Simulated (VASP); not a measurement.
# ZrSe3 (P2_1/m) in VASP: single point with LDA

Aim: the single point of ZrSe3 with LDA.

All numbers are computed with VASP 6.6.1; they aren't measurements. Logs are shortened: lines on timing, memory, paths and dates and some standing lists are left out, and cuts for length are marked.

**1. The cell of the first run**

Symmetry: P2_1/m, No. 11, monoclinic system. Conventional cell: a = 5.411 Å, b = 3.749 Å, c = 9.444 Å, α = 90.00°, β = 97.48°, γ = 90.00°. Within 3.6 Å of Zr (site symmetry m) lie 8 Se at 2.73 to 2.87 Å. Se (site symmetry m) has 4 Zr at 2.73 to 2.87 Å and 8 Se at 3.45 to 3.52 Å within 3.6 Å. Within 3.1 Å of Se (site symmetry m) lie 2 Se at 2.37 to 3.04 Å and 2 Zr at 2.73 Å. Se (site symmetry m) has 2 Se at 2.37 to 3.04 Å and 2 Zr at 2.74 Å within 3.1 Å.

**2. Single point, LDA**

INCAR reads:

```
SYSTEM = ZrSe3
ALGO = Normal ; EDIFF = 1E-6
ENCUT = 520 ; ISIF = 2
ISMEAR = 0 ; LASPH = .True.
LCHARG = .False. ; LREAL = .False.
LUSENCCL = .False. ; LWAVE = .False.
NBANDS = 40 ; NELM = 100
PREC = Accurate ; SIGMA = 0.01
```

KPOINTS reads:

```
k-points
0
Gamma
  4 4 2
  0 0 0
```

POSCAR reads:

```
ZrSe3
1.0
    5.4109000000      0.0000000000      0.0000000000
    0.0000000000      3.7488000000      0.0000000000
   -1.2294209091      0.0000000000      9.3636349901
Zr Se
2 6
Direct
    0.2852930849      0.2500000000      0.6559113369
    0.7147069151      0.7500000000      0.3440886631
    0.7630274507      0.2500000000      0.5557968715
    0.2369725493      0.7500000000      0.4442031285
    0.4544690401      0.2500000000      0.1757761190
    0.5455309599      0.7500000000      0.8242238810
    0.8920328428      0.2500000000      0.1716807778
    0.1079671572      0.7500000000      0.8283192222
```

Potentials or basis: VASP PAW LDA potentials, release 64 (Zr_sv, Se).

Command:

```
$ cat potpaw_LDA.64/Zr_sv/POTCAR potpaw_LDA.64/Se/POTCAR > POTCAR
$ mpirun -np 1 vasp_std > vasp.out
```

OUTCAR:

```text
SYSTEM = ZrSe3
   EDIFF = 1E-6
   ENCUT = 520
   ISIF = 2
   ISMEAR = 0
   LASPH = .True.
   LREAL = .False.
   NELM = 100
   PREC = Accurate

 ion  position               nearest neighbor table
   1  0.285  0.250  0.656-   6 2.73   6 2.73   4 2.73   4 2.73   8 2.74   8 2.74   3 2.86   3 2.87

   2  0.715  0.750  0.344-   5 2.73   5 2.73   3 2.73   3 2.73   7 2.74   7 2.74   4 2.86   4 2.87

   3  0.763  0.250  0.556-   2 2.73   2 2.73   1 2.86   1 2.87
   4  0.237  0.750  0.444-   1 2.73   1 2.73   2 2.86   2 2.87
   5  0.454  0.250  0.176-   7 2.37   2 2.73   2 2.73
   6  0.546  0.750  0.824-   8 2.37   1 2.73   1 2.73
   7  0.892  0.250  0.172-   5 2.37   2 2.74   2 2.74
   8  0.108  0.750  0.828-   6 2.37   1 2.74   1 2.74

  LATTYP: Found a simple monoclinic cell.
 ALAT       =     5.4109000000
 B/A-ratio  =     0.6928237447
 C/A-ratio  =     1.7453658356
 COS(beta)  =    -0.1301801047

  Lattice vectors:

 A1 = (   5.4109000000,   0.0000000000,   0.0000000000)
 A2 = (   0.0000000000,   3.7488000000,   0.0000000000)
 A3 = (  -1.2294209091,   0.0000000000,   9.3636349901)

Analysis of symmetry for initial positions (statically):
=====================================================================
 Subroutine PRICEL returns:
 Original cell was already a primitive cell.

 Routine SETGRP: Setting up the symmetry group for a
 simple monoclinic supercell.

 Subroutine GETGRP returns: Found  4 space group operations
 (whereof  2 operations were pure point group operations)
 out of a pool of  4 trial point group operations.

The static configuration has the point symmetry S_2 .
 The point group associated with its full space group is C_2h.

Analysis of symmetry for dynamics (positions and initial velocities):
=====================================================================
 Subroutine PRICEL returns:
 Original cell was already a primitive cell.

 Routine SETGRP: Setting up the symmetry group for a
 simple monoclinic supercell.

 Subroutine GETGRP returns: Found  4 space group operations
 (whereof  2 operations were pure point group operations)
 out of a pool of  4 trial point group operations.

The dynamic configuration has the point symmetry S_2 .
 The point group associated with its full space group is C_2h.

 Subroutine INISYM returns: Found  4 space group operations
 (whereof  2 operations are pure point group operations),
 and found     1 'primitive' translations
[... 102 lines left out ...]
   EDIFFG = 0.1E-04   stopping-criterion for IOM
   NSW    =      0    number of steps for IOM
   IBRION =     -1    ionic relax: 0-MD 1-quasi-New 2-CG
   NFREE  =      0    steps in history (QN), initial steepest desc. (CG)
   ISIF   =      2    stress and relaxation
   ISYM   =      2    0-nonsym 1-usesym 2-fastsym
   POTIM  = 0.5000    time-step for ionic-motion
   TEBEG  =    0.0;   TEEND  =   0.0 temperature during run
   PSTRESS=    0.0 pullay stress
   NELECT =      60.0000    total number of electrons
   NUPDOWN=      -1.0000    fix difference up-down
   EMIN   =  10.00;   EMAX   =-10.00  energy-range for DOS
   EFERMI =   0.00;   METHOD = LEGACY
   ISMEAR =     0;   SIGMA  =   0.01  broadening in eV -4-tet -1-fermi 0-gaus
   EFERMI_NEDOS =   21; number of points for ismear=-14 and -15
   IALGO  =     38    algorithm
   IMIX   =      4    mixing-type and parameters
     AMIX     =   0.40;   BMIX     =  1.00
     AMIX_MAG =   1.60;   BMIX_MAG =  1.00
  volume/ion in A,a.u.               =      23.74       160.22
  Fermi-wavevector in a.u.,A,eV,Ry     =   1.114953  2.106955 16.913672  1.243120
  Thomas-Fermi vector in A             =   2.251553
   LORBIT       =      0    0 simple, 1 ext, 2 COOP (PROOUT), +10 PAW based schemes
   GGA     = CA    functional components
   LHFCALC =     F    Hartree Fock is set to
   AEXX    =    0.0000 exact exchange contribution
   IVDW    =     0    specifies the selected vdW correction
   LEPSILON=     F    determine dielectric tensor
   LRPA    =     F    only Hartree local field effects (RPA)
 non-spin polarized calculation
 Gauss-broadening in eV      SIGMA  =   0.01
  energy-cutoff  :      520.00
  volume of cell :      189.94
 maximum number of plane-waves:      5160
   NGX = 21   NGY = 13   NGZ = 35

 number of electron      59.9999993 magnetization

 Free energy of the ion-electron system (eV)
  ---------------------------------------------------
  ext. energy  EPLUGINS =         0.00000000
  ---------------------------------------------------
  free energy    TOTEN  =       -52.19161659 eV

  energy without entropy =      -52.19161659  energy(sigma->0) =      -52.19161659

 E-fermi :   4.8437     XC(G=0): -10.0638

 val. band max:        4.7768363252   @ k =   0.0000   0.0000   0.0000
 cond. band min:       4.9386177031   @ k =   0.5000   0.2500   0.0000
 fundamental gap:      0.1617813779
 Fermi energy:         4.8436974568

 k-point     1 :       0.0000    0.0000    0.0000
  band No.  band energies     occupation
      1     -44.0665      2.00000
      2     -44.0648      2.00000
      3     -22.3597      2.00000
      4     -22.3313      2.00000
      5     -22.2449      2.00000
      6     -22.2383      2.00000
[... 763 lines left out ...]
     39       8.8070      0.00000
     40       8.8070      0.00000

------------------------ aborting loop because EDIFF is reached ----------------------------------------

  FORCE on cell =-STRESS in cart. coord.  units (eV):
  Direction    XX          YY          ZZ          XY          YZ          ZX
  --------------------------------------------------------------------------------------
  -------------------------------------------------------------------------------------
  Total       -3.2460906     -2.5683980     -2.3297018      0.0000000      0.0000000      0.0216254
  in kB      -27.3819874    -21.6653967    -19.6519057      0.0000000      0.0000000      0.1824181
  external PRESSURE =     -22.8997633 kB  Pullay stress =       0.0000000 kB

 VOLUME and BASIS-vectors are now :
 -----------------------------------------------------------------------------
  energy-cutoff  :      520.00
  volume of cell :      189.94
      direct lattice vectors                 reciprocal lattice vectors
     5.410900000  0.000000000  0.000000000     0.184812138 -0.000000000  0.024265353
     0.000000000  3.748800000  0.000000000     0.000000000  0.266752027 -0.000000000
    -1.229420909  0.000000000  9.363634990     0.000000000  0.000000000  0.106796132

 POSITION                                       TOTAL-FORCE (eV/Angst)
 -----------------------------------------------------------------------------------
      0.73730      0.93720      6.14171        -0.000120      0.000000      0.050272
      3.44418      2.81160      3.22192         0.000120     -0.000000     -0.050272
      3.44536      0.93720      5.20428         0.000687     -0.000000     -0.054026
      0.73612      2.81160      4.15936        -0.000687      0.000000      0.054026
      2.24298      0.93720      1.64590         0.078709     -0.000000      0.107143
      1.93850      2.81160      7.71773        -0.078709      0.000000     -0.107143
      4.61563      0.93720      1.60756        -0.077182     -0.000000      0.111409
     -0.43415      2.81160      7.75608         0.077182     -0.000000     -0.111409
 -----------------------------------------------------------------------------------
    total drift:                               -0.000000     -0.000000     -0.000000

  FREE ENERGIE OF THE ION-ELECTRON SYSTEM (eV)
  ---------------------------------------------------
  free  energy   TOTEN  =       -52.1916165905 eV

  energy  without entropy=      -52.1916165905  energy(sigma->0) =      -52.19161659
```

OSZICAR:

```text
N       E                     dE             d eps       ncg     rms          rms(c)
DAV:   1     0.447024146189E+03    0.44702E+03   -0.28040E+04  1464   0.135E+03
DAV:   2    -0.148027941043E+02   -0.46183E+03   -0.44914E+03  1728   0.321E+02
DAV:   3    -0.524323005643E+02   -0.37630E+02   -0.37113E+02  2080   0.794E+01
DAV:   4    -0.548869050115E+02   -0.24546E+01   -0.24473E+01  2288   0.169E+01
DAV:   5    -0.549803541381E+02   -0.93449E-01   -0.93442E-01  1952   0.247E+00    0.206E+01
DAV:   6    -0.524181483600E+02    0.25622E+01   -0.67561E+00  1720   0.113E+01    0.851E+00
DAV:   7    -0.522152434512E+02    0.20290E+00   -0.10512E+00  2064   0.414E+00    0.358E+00
DAV:   8    -0.521960023307E+02    0.19241E-01   -0.19848E-01  1848   0.174E+00    0.877E-01
DAV:   9    -0.521916824830E+02    0.43198E-02   -0.21924E-02  1944   0.687E-01    0.323E-01
DAV:  10    -0.521916273758E+02    0.55107E-04   -0.35522E-03  1920   0.277E-01    0.125E-01
DAV:  11    -0.521916161023E+02    0.11274E-04   -0.37393E-04  1832   0.694E-02    0.466E-02
DAV:  12    -0.521916172214E+02   -0.11191E-05   -0.74542E-05  1816   0.407E-02    0.244E-02
DAV:  13    -0.521916165905E+02    0.63091E-06   -0.57000E-06  1704   0.119E-02
   1 F= -.52191617E+02 E0= -.52191617E+02  d E =-.678465E-23
```

Wall time 71 s (1 × NVIDIA H100 80GB with 1 thread of AMD EPYC 7R13 (Zen 3), shared host); peak memory 1.4 GiB.

Results:

| Property | Result |
| --- | --- |
| Free energy | -52.1916 eV |
| Pressure | -2.3 GPa |
| Largest force | 0.136 eV/Å |
| Band gap on the k mesh | 0.16 eV, indirect (least direct gap 0.52 eV) |

Forces on the atoms (eV/Å):
```
Zr   0.000  0.000  0.050
Zr   0.000  0.000 -0.050
Se   0.001  0.000 -0.054
Se  -0.001  0.000  0.054
Se   0.079  0.000  0.107
Se  -0.079  0.000 -0.107
Se  -0.077  0.000  0.111
Se   0.077  0.000 -0.111
```
